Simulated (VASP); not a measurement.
# Cd3Ni (Pm-3m) in VASP: a series of runs

Runs on Cd3Ni. Level: PBEsol+D3(BJ). Tasks: single point, relaxation of volume and atoms at fixed shape.

Program: VASP 6.6.1. These are calculated values, not measurements. Logs are shortened: lines on timing, memory, paths and dates and some standing lists are left out, and cuts for length are marked.

**1. The cell of the first run**

The structure is cubic, space group Pm-3m (No. 221). The conventional cell has a = 4.031 Å, b = 4.031 Å, c = 4.031 Å, α = 90.00°, β = 90.00°, γ = 90.00°. Cd (site symmetry 4/mmm) has 8 Cd at 2.85 Å and 4 Ni at 2.85 Å within 3.8 Å. Ni (site symmetry m-3m) has 12 Cd at 2.85 Å within 3.8 Å.

**2. Single point, PBEsol+D3(BJ), collinear spin, ferromagnetic start**

The input, INCAR:

```
SYSTEM = Cd3Ni
PREC = Accurate
ENCUT = 520
EDIFF = 1E-7
ISMEAR = -1
SIGMA = 0.1
LREAL = .FALSE.
LASPH = .TRUE.
NELM = 150
ALGO = Normal
ISIF = 2
LWAVE = .FALSE.
LCHARG = .FALSE.
ISPIN = 2
MAGMOM = 0 0 0 1.5
LORBIT = 11
LMAXMIX = 4
GGA = PS
IVDW = 12
NBANDS = 35
```

The input, KPOINTS:

```
Automatic mesh
0
G
  6 6 6
  0 0 0
```

The input, POSCAR:

```
Cd3Ni
1.0
    4.0314552210      0.0000000000      0.0000000000
    0.0000000000      4.0314552210      0.0000000000
    0.0000000000      0.0000000000      4.0314552210
Cd Ni
3 1
Direct
    0.0000000000      0.5000000000      0.5000000000
    0.5000000000      0.0000000000      0.5000000000
    0.5000000000      0.5000000000      0.0000000000
    0.0000000000      0.0000000000      0.0000000000
```

Potentials or basis: VASP PAW PBE potentials, release 64 (Cd, Ni).

Run with:

```console
$ cat potpaw_PBE.64/Cd/POTCAR potpaw_PBE.64/Ni/POTCAR > POTCAR
$ mpirun -np 1 vasp_std > vasp.out
```

OUTCAR:

```text
SYSTEM = Cd3Ni
   PREC = Accurate
   ENCUT = 520
   EDIFF = 1E-7
   ISMEAR = -1
   LREAL = .FALSE.
   LASPH = .TRUE.
   NELM = 150
   ISIF = 2
   ISPIN = 2
   LORBIT = 11
   GGA = PS
   IVDW = 12
 IVDW          = 12

 ion  position               nearest neighbor table
   1  0.000  0.500  0.500-   2 2.85   3 2.85   4 2.85   3 2.85   4 2.85   2 2.85   4 2.85   4 2.85
                             2 2.85   3 2.85   3 2.85   2 2.85
   2  0.500  0.000  0.500-   1 2.85   3 2.85   4 2.85   3 2.85   4 2.85   1 2.85   3 2.85   3 2.85
                             1 2.85   4 2.85   4 2.85   1 2.85
   3  0.500  0.500  0.000-   1 2.85   2 2.85   4 2.85   1 2.85   2 2.85   2 2.85   4 2.85   2 2.85
                             1 2.85   4 2.85   1 2.85   4 2.85
   4  0.000  0.000  0.000-   1 2.85   2 2.85   3 2.85   1 2.85   2 2.85   1 2.85   3 2.85   1 2.85
                             2 2.85   3 2.85   2 2.85   3 2.85

  LATTYP: Found a simple cubic cell.
 ALAT       =     4.0314552210

  Lattice vectors:

 A1 = (   4.0314552210,   0.0000000000,   0.0000000000)
 A2 = (   0.0000000000,   4.0314552210,   0.0000000000)
 A3 = (   0.0000000000,   0.0000000000,   4.0314552210)

Analysis of symmetry for initial positions (statically):
=====================================================================
 Subroutine PRICEL returns:
 Original cell was already a primitive cell.

 Routine SETGRP: Setting up the symmetry group for a
 simple cubic supercell.

 Subroutine GETGRP returns: Found 48 space group operations
 (whereof 48 operations were pure point group operations)
 out of a pool of 48 trial point group operations.

The static configuration has the point symmetry O_h .

Analysis of symmetry for dynamics (positions and initial velocities):
=====================================================================
 Subroutine PRICEL returns:
 Original cell was already a primitive cell.

 Routine SETGRP: Setting up the symmetry group for a
 simple cubic supercell.

 Subroutine GETGRP returns: Found 48 space group operations
 (whereof 48 operations were pure point group operations)
 out of a pool of 48 trial point group operations.

The dynamic configuration has the point symmetry O_h .

Analysis of structural, dynamic, and magnetic symmetry:
=====================================================================
 Subroutine PRICEL returns:
 Original cell was already a primitive cell.

 Routine SETGRP: Setting up the symmetry group for a
 simple cubic supercell.

 Subroutine GETGRP returns: Found 48 space group operations
 (whereof 48 operations were pure point group operations)
 out of a pool of 48 trial point group operations.

The overall configuration has the point symmetry O_h .

 Subroutine INISYM returns: Found 48 space group operations
 (whereof 48 operations are pure point group operations),
 and found     1 'primitive' translations

----------------------------------------------------------------------------------------

                                     Primitive cell

  volume of cell :      65.5218

  direct lattice vectors                    reciprocal lattice vectors
     4.031455221  0.000000000  0.000000000     0.248049388  0.000000000  0.000000000
     0.000000000  4.031455221  0.000000000     0.000000000  0.248049388  0.000000000
     0.000000000  0.000000000  4.031455221     0.000000000  0.000000000  0.248049388

  length of vectors
     4.031455221  4.031455221  4.031455221     0.248049388  0.248049388  0.248049388

  position of ions in fractional coordinates (direct lattice)
     0.000000000  0.500000000  0.500000000
     0.500000000  0.000000000  0.500000000
     0.500000000  0.500000000  0.000000000
     0.000000000  0.000000000  0.000000000

  ion indices of the primitive-cell ions
   primitive index   ion index
                 1           1
                 2           2
                 3           3
                 4           4

----------------------------------------------------------------------------------------

 KPOINTS: Automatic mesh

Automatic generation of k-mesh.
 Grid dimensions read from file:
 generate k-points for:    6    6    6

 Generating k-lattice:

  Cartesian coordinates                     Fractional coordinates (reciprocal lattice)
     0.041341565  0.000000000  0.000000000     0.166666667  0.000000000  0.000000000
     0.000000000  0.041341565  0.000000000     0.000000000  0.166666667  0.000000000
     0.000000000  0.000000000  0.041341565     0.000000000  0.000000000  0.166666667

  Length of vectors
     0.041341565  0.041341565  0.041341565

  Shift w.r.t. Gamma in fractional coordinates (k-lattice)
     0.000000000  0.000000000  0.000000000

 Subroutine IBZKPT returns following result:
 ===========================================

 Found     20 irreducible k-points:

 Following reciprocal coordinates:
            Coordinates               Weight
  0.000000  0.000000  0.000000      1.000000
  0.166667  0.000000  0.000000      6.000000
  0.333333  0.000000  0.000000      6.000000
  0.500000  0.000000  0.000000      3.000000
  0.166667  0.166667  0.000000     12.000000
  0.333333  0.166667  0.000000     24.000000
[... 12 lines left out ...]
  0.500000  0.500000  0.333333      6.000000
  0.500000  0.500000  0.500000      1.000000
   k-points           NKPTS =     20   k-points in BZ     NKDIM =     20   number of bands    NBANDS=     35
   number of dos      NEDOS =    301   number of ions     NIONS =      4
   total plane-waves  NPLWV =  27000
   dimension x,y,z NGX =    30 NGY =   30 NGZ =   30
   dimension x,y,z NGXF=    60 NGYF=   60 NGZF=   60
   ions per type =               3   1
   NGX,Y,Z   is equivalent  to a cutoff of  12.37, 12.37, 12.37 a.u.
   NGXF,Y,Z  is equivalent  to a cutoff of  24.74, 24.74, 24.74 a.u.
 SYSTEM =  Cd3Ni
   PREC   = accura    normal or accurate (medium, high low for compatibility)
   ISTART =      0    job   : 0-new  1-cont  2-samecut
   ICHARG =      2    charge: 1-file 2-atom 10-const
   ISPIN  =      2    spin polarized calculation?
   LNONCOLLINEAR =      F non collinear calculations
   LSORBIT =      F    spin-orbit coupling
   LASPH  =      T    aspherical Exc in radial PAW
   ENCUT  =  520.0 eV  38.22 Ry    6.18 a.u.   7.50  7.50  7.50*2*pi/ulx,y,z
   NELM   =    150;   NELMIN=  2; NELMDL= -5     # of ELM steps
   EDIFF  = 0.1E-06   stopping-criterion for ELM
   LREAL  =      F    real-space projection
   EDIFFG = 0.1E-05   stopping-criterion for IOM
   NSW    =      0    number of steps for IOM
   IBRION =     -1    ionic relax: 0-MD 1-quasi-New 2-CG
   NFREE  =      0    steps in history (QN), initial steepest desc. (CG)
   ISIF   =      2    stress and relaxation
   ISYM   =      2    0-nonsym 1-usesym 2-fastsym
   POTIM  = 0.5000    time-step for ionic-motion
   TEBEG  =    0.0;   TEEND  =   0.0 temperature during run
   PSTRESS=    0.0 pullay stress
   NELECT =      46.0000    total number of electrons
   NUPDOWN=      -1.0000    fix difference up-down
   EMIN   =  10.00;   EMAX   =-10.00  energy-range for DOS
   EFERMI =   0.00;   METHOD = LEGACY
   ISMEAR =    -1;   SIGMA  =   0.10  broadening in eV -4-tet -1-fermi 0-gaus
   EFERMI_NEDOS =   21; number of points for ismear=-14 and -15
   IALGO  =     38    algorithm
   IMIX   =      4    mixing-type and parameters
     AMIX     =   0.40;   BMIX     =  1.00
     AMIX_MAG =   1.60;   BMIX_MAG =  1.00
  volume/ion in A,a.u.               =      16.38       110.54
  Fermi-wavevector in a.u.,A,eV,Ry     =   1.455009  2.749568 28.804220  2.117050
  Thomas-Fermi vector in A             =   2.572093
   LORBIT       =     11    0 simple, 1 ext, 2 COOP (PROOUT), +10 PAW based schemes
   GGA     = PS    functional components
   LHFCALC =     F    Hartree Fock is set to
   AEXX    =    0.0000 exact exchange contribution
   IVDW    =    12    specifies the selected vdW correction
   LEPSILON=     F    determine dielectric tensor
   LRPA    =     F    only Hartree local field effects (RPA)
 spin polarized calculation
  energy-cutoff  :      520.00
  volume of cell :       65.52
 maximum number of plane-waves:      1791
 NGX is ok and might be reduce to    30
   NGX = 15   NGY = 15   NGZ = 15

 number of electron      45.9999960 magnetization       0.0001448

 number of electron      45.9999960 magnetization      -0.0001286

 Free energy of the ion-electron system (eV)
  ---------------------------------------------------
  ext. energy  EPLUGINS =         0.00000000
  ---------------------------------------------------
  free energy    TOTEN  =        -9.47987452 eV

  energy without entropy =       -9.44042287  energy(sigma->0) =       -9.46014869

 E-fermi :   4.7251     XC(G=0): -12.3813

 val. band max:        4.4646143005   @ k =   0.5000   0.3333   0.0000
 cond. band min:       4.8124128574   @ k =   0.3333   0.1667   0.0000
 fundamental gap:      0.3477985569
 Fermi energy:         4.7251413092

 spin component 1

 k-point     1 :       0.0000    0.0000    0.0000
  band No.  band energies     occupation
      1      -6.1187      1.00000
      2      -5.6132      1.00000
      3      -5.6132      1.00000
      4      -5.6132      1.00000
      5      -5.1572      1.00000
      6      -5.1572      1.00000
[... 27 lines left out ...]
     34      18.8570      0.00000
     35      18.8570      0.00000

 k-point     2 :       0.1667    0.0000    0.0000
  band No.  band energies     occupation
      1      -5.9785      1.00000
      2      -5.5772      1.00000
      3      -5.5043      1.00000
      4      -5.5043      1.00000
      5      -5.1309      1.00000
      6      -5.0401      1.00000
[... 27 lines left out ...]
     34      18.9189      0.00000
     35      19.6519      0.00000
[... 644 lines left out ...]
     34      20.2321      0.00000
     35      20.6961      0.00000

 k-point    20 :       0.5000    0.5000    0.5000
  band No.  band energies     occupation
      1      -5.5078      1.00000
      2      -5.5078      1.00000
      3      -5.5078      1.00000
      4      -5.5008      1.00000
      5      -4.7834      1.00000
      6      -4.7834      1.00000
[... 27 lines left out ...]
     34      20.8557      0.00000
     35      20.8753      0.00000
 Fermi energy:         4.7251413092

 spin component 2

 k-point     1 :       0.0000    0.0000    0.0000
  band No.  band energies     occupation
      1      -6.1187      1.00000
      2      -5.6132      1.00000
      3      -5.6132      1.00000
      4      -5.6132      1.00000
      5      -5.1572      1.00000
      6      -5.1572      1.00000
[... 27 lines left out ...]
     34      18.8570      0.00000
     35      18.8570      0.00000

 k-point     2 :       0.1667    0.0000    0.0000
  band No.  band energies     occupation
      1      -5.9785      1.00000
      2      -5.5772      1.00000
      3      -5.5043      1.00000
      4      -5.5043      1.00000
      5      -5.1309      1.00000
      6      -5.0401      1.00000
[... 27 lines left out ...]
     34      18.9189      0.00000
     35      19.6519      0.00000
[... 644 lines left out ...]
     34      20.2321      0.00000
     35      20.5561      0.00000

 k-point    20 :       0.5000    0.5000    0.5000
  band No.  band energies     occupation
      1      -5.5078      1.00000
      2      -5.5078      1.00000
      3      -5.5078      1.00000
      4      -5.5008      1.00000
      5      -4.7834      1.00000
      6      -4.7834      1.00000
[... 27 lines left out ...]
     34      20.7460      0.00000
     35      20.8753      0.00000

------------------------ aborting loop because EDIFF is reached ----------------------------------------

 Edisp (eV)   -1.89417

 E8    (eV) :    -1.2642

  FORCE on cell =-STRESS in cart. coord.  units (eV):
  Direction    XX          YY          ZZ          XY          YZ          ZX
  --------------------------------------------------------------------------------------
  -------------------------------------------------------------------------------------
  Total       0.35637     0.35637     0.35637    -0.00000    -0.00000     0.00000
  in kB       8.71429     8.71429     8.71429    -0.00000    -0.00000     0.00000
  external pressure =        8.71 kB  Pullay stress =        0.00 kB

 VOLUME and BASIS-vectors are now :
 -----------------------------------------------------------------------------
  energy-cutoff  :      520.00
  volume of cell :       65.52
      direct lattice vectors                 reciprocal lattice vectors
     4.031455221  0.000000000  0.000000000     0.248049388  0.000000000  0.000000000
     0.000000000  4.031455221  0.000000000     0.000000000  0.248049388  0.000000000
     0.000000000  0.000000000  4.031455221     0.000000000  0.000000000  0.248049388

 POSITION                                       TOTAL-FORCE (eV/Angst)
 -----------------------------------------------------------------------------------
      0.00000      2.01573      2.01573         0.000000      0.000000      0.000000
      2.01573      0.00000      2.01573         0.000000      0.000000      0.000000
      2.01573      2.01573      0.00000         0.000000      0.000000      0.000000
      0.00000      0.00000      0.00000         0.000000      0.000000      0.000000
 -----------------------------------------------------------------------------------
    total drift:                                0.000000      0.000000     -0.000000

  FREE ENERGIE OF THE ION-ELECTRON SYSTEM (eV)
  ---------------------------------------------------
  free  energy   TOTEN  =       -11.3740477743 eV

  energy  without entropy=      -11.3345961245  energy(sigma->0) =      -11.35432195

 total charge

# of ion       s       p       d       tot
------------------------------------------
    1        0.523   0.431   9.480  10.434
    2        0.523   0.431   9.480  10.434
    3        0.523   0.431   9.480  10.434
    4        0.365   0.305   8.459   9.129
--------------------------------------------------
tot          1.934   1.599  36.898  40.432

 magnetization (x)

# of ion       s       p       d       tot
------------------------------------------
    1        0.000   0.000   0.000   0.000
    2        0.000   0.000   0.000   0.000
    3        0.000   0.000   0.000   0.000
    4       -0.000  -0.000  -0.000  -0.000
--------------------------------------------------
tot          0.000   0.000  -0.000  -0.000
```

Wall time 2.4 min (1 thread of Intel Xeon 8259CL, shared host); peak memory 0.23 GiB.

What came out:

```yaml
Free_energy: -11.3740 eV
Pressure: 0.9 GPa
Band_gap_on_the_k_mesh: zero (filled and empty bands overlap)
Net_moment: 0.00 μB per cell
Valence_electrons_inside_the_program's_atomic_spheres: Cd 10.43; Ni 9.13
Dispersion_energy_per_atom: -0.474 eV
```

Caveat: the PAW data sets were made with another functional, which shifts forces and pressure a little.

**3. Relaxation of volume and atoms at fixed shape, PBEsol+D3(BJ), collinear spin, ferromagnetic start**

This run uses another cell than the first one, of 18.26 Å³/atom.

The input, INCAR:

```
ALGO = Normal
EDIFF = 1E-6
EDIFFG = -0.01
ENCUT = 600
GGA = PS
IBRION = 2
ISIF = 8
ISMEAR = -1
ISPIN = 2
IVDW = 12
LASPH = True
LCHARG = False
LMAXMIX = 4
LORBIT = 11
LREAL = False
LWAVE = False
MAGMOM = 0 0 0 1.5
NELM = 150
NSW = 80
PREC = Accurate
SIGMA = 0.1
```

The input, KPOINTS:

```
k-points
0
Gamma
  6 6 6
```

The input, POSCAR:

```
Cd3Ni
1.0
    4.1801070000      0.0000000000      0.0000000000
    0.0000000000      4.1801070000      0.0000000000
    0.0000000000      0.0000000000      4.1801070000
Cd Ni
3 1
Direct
    0.0000000000      0.5000000000      0.5000000000
    0.5000000000      0.0000000000      0.5000000000
    0.5000000000      0.5000000000      0.0000000000
    0.0000000000      0.0000000000      0.0000000000
```

Potentials or basis: VASP PAW PBE potentials, release 64 (Cd, Ni).

Run with:

```console
$ cat potpaw_PBE.64/Cd/POTCAR potpaw_PBE.64/Ni/POTCAR > POTCAR
$ mpirun -np 1 vasp_std > vasp.out
```

Run time: 7.4 min. Hardware: 1 thread of Intel Xeon 8259CL, shared host; peak memory 0.3 GiB.

It converged, with:

- Free energy: -11.3809 eV
- Relaxed volume: 16.48 Å³/atom
- Relaxed cell: a = 4.040 Å, b = 4.040 Å, c = 4.040 Å, α = 90.00°, β = 90.00°, γ = 90.00°
- Space group after relaxing (to 0.1 Å): Pm-3m (No. 221)
- Energy gained by relaxing: 50.3 meV/atom
- Ionic steps: 4
- Pressure after relaxing: 0.0 GPa
- Band gap on the k mesh: zero (filled and empty bands overlap)
- Net moment: 0.00 μB per cell
- Valence electrons inside the program's atomic spheres: Cd 10.43; Ni 9.12
- Dispersion energy per atom: -0.471 eV

Step by step:
```
step  energy change (eV)  largest force (eV/Å)  pressure (GPa)  volume (Å³)
   1              0.0000                0.0000           -8.34        73.04
   2             -0.1646                0.0000            4.78        63.45
   3             -0.2010                0.0000           -0.16        66.05
   4             -0.2010                0.0000            0.05        65.92
```

Final structure:
```
Cd Ni
1.0
     4.03954    0.00000    0.00000
     0.00000    4.03954    0.00000
     0.00000    0.00000    4.03954
Cd Ni
3 1
Direct
  0.00000 0.50000 0.50000
  0.50000 0.00000 0.50000
  0.50000 0.50000 0.00000
  0.00000 0.00000 0.00000
```

Levels at points of the mesh, in eV from the Fermi level:
Spin up:
```csv
k point,band 20,band 21,band 22,band 23,band 24,band 25,band 26,band 27
"(0.00, 0.00, 0.00)",-1.04,-1.04,-0.49,-0.49,-0.49,3.82,3.82,4.05
"(0.50, 0.00, 0.00)",-1.57,-1.12,-1.07,3.35,3.35,3.70,3.70,4.32
"(0.50, 0.50, 0.00)",-1.49,-1.49,-1.10,-0.78,-0.57,6.21,6.61,6.62
"(0.50, 0.50, 0.50)",-2.20,-2.20,-2.20,-0.99,-0.99,1.02,1.02,1.02
```
Spin down:
| k point | band 21 | band 22 | band 23 | band 24 | band 25 | band 26 |
| --- | --- | --- | --- | --- | --- | --- |
| (0.00, 0.00, 0.00) | -1.04 | -0.49 | -0.49 | -0.49 | 3.82 | 3.82 |
| (0.50, 0.00, 0.00) | -1.12 | -1.07 | 3.35 | 3.35 | 3.70 | 3.70 |
| (0.50, 0.50, 0.00) | -1.49 | -1.10 | -0.78 | -0.57 | 6.21 | 6.61 |
| (0.50, 0.50, 0.50) | -2.20 | -2.20 | -0.99 | -0.99 | 1.02 | 1.02 |

Caveat: the PAW data sets were made with another functional, which shifts forces and pressure a little.
